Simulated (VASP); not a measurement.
```yaml
crystal:
  lattice:
    - [0.00000, 2.70028, 2.70028]
    - [2.70028, 0.00000, 2.70028]
    - [2.70028, 2.70028, 0.00000]
  atoms:
    - { symbol: Ce, position: [0.00000, 0.00000, 0.00000] }
    - { symbol: O, position: [0.25000, 0.25000, 0.25000] }
    - { symbol: O, position: [0.75000, 0.75000, 0.75000] }
```

The numbers are results of PBEsol GGA, VASP's PBE PAW potentials (set 64) (plane waves; VASP), not measurements. Run with 520 eV cut-off, 7×7×7 Γ-centred mesh, Gaussian smearing of 0.050 eV, potentials Ce O.

Question: Give the energy at these volumes per atom, relative to the lowest: 12.32, 12.71, 13.10, 13.50, 13.89 Å³.

Answer: 33.6, 8.4, 0.0, 5.9, 23.9 meV/atom. A third-order Birch-Murnaghan fit gives B0 = 192 GPa and B0′ = 4.5.

Measured: bulk modulus 220 GPa (computed value off by -12.8 %), as given by High Pressure Brillouin Spectroscopy and X-ray Diffraction of Cerium Dioxide, PMC8269805; a 5.391 Å at 0 K (computed value off by +0.2 %), as given by Stimac et al., (2024), arXiv:2411.06536 [extrapolated to 0 K]. The calculation is for a static lattice, while the measured bulk modulus holds thermal and zero-point effects, which are part of the difference.

The compound is CeO2 in the fluorite structure. It was relaxed first. The run is not spin-polarised, so no magnetic state was tried.
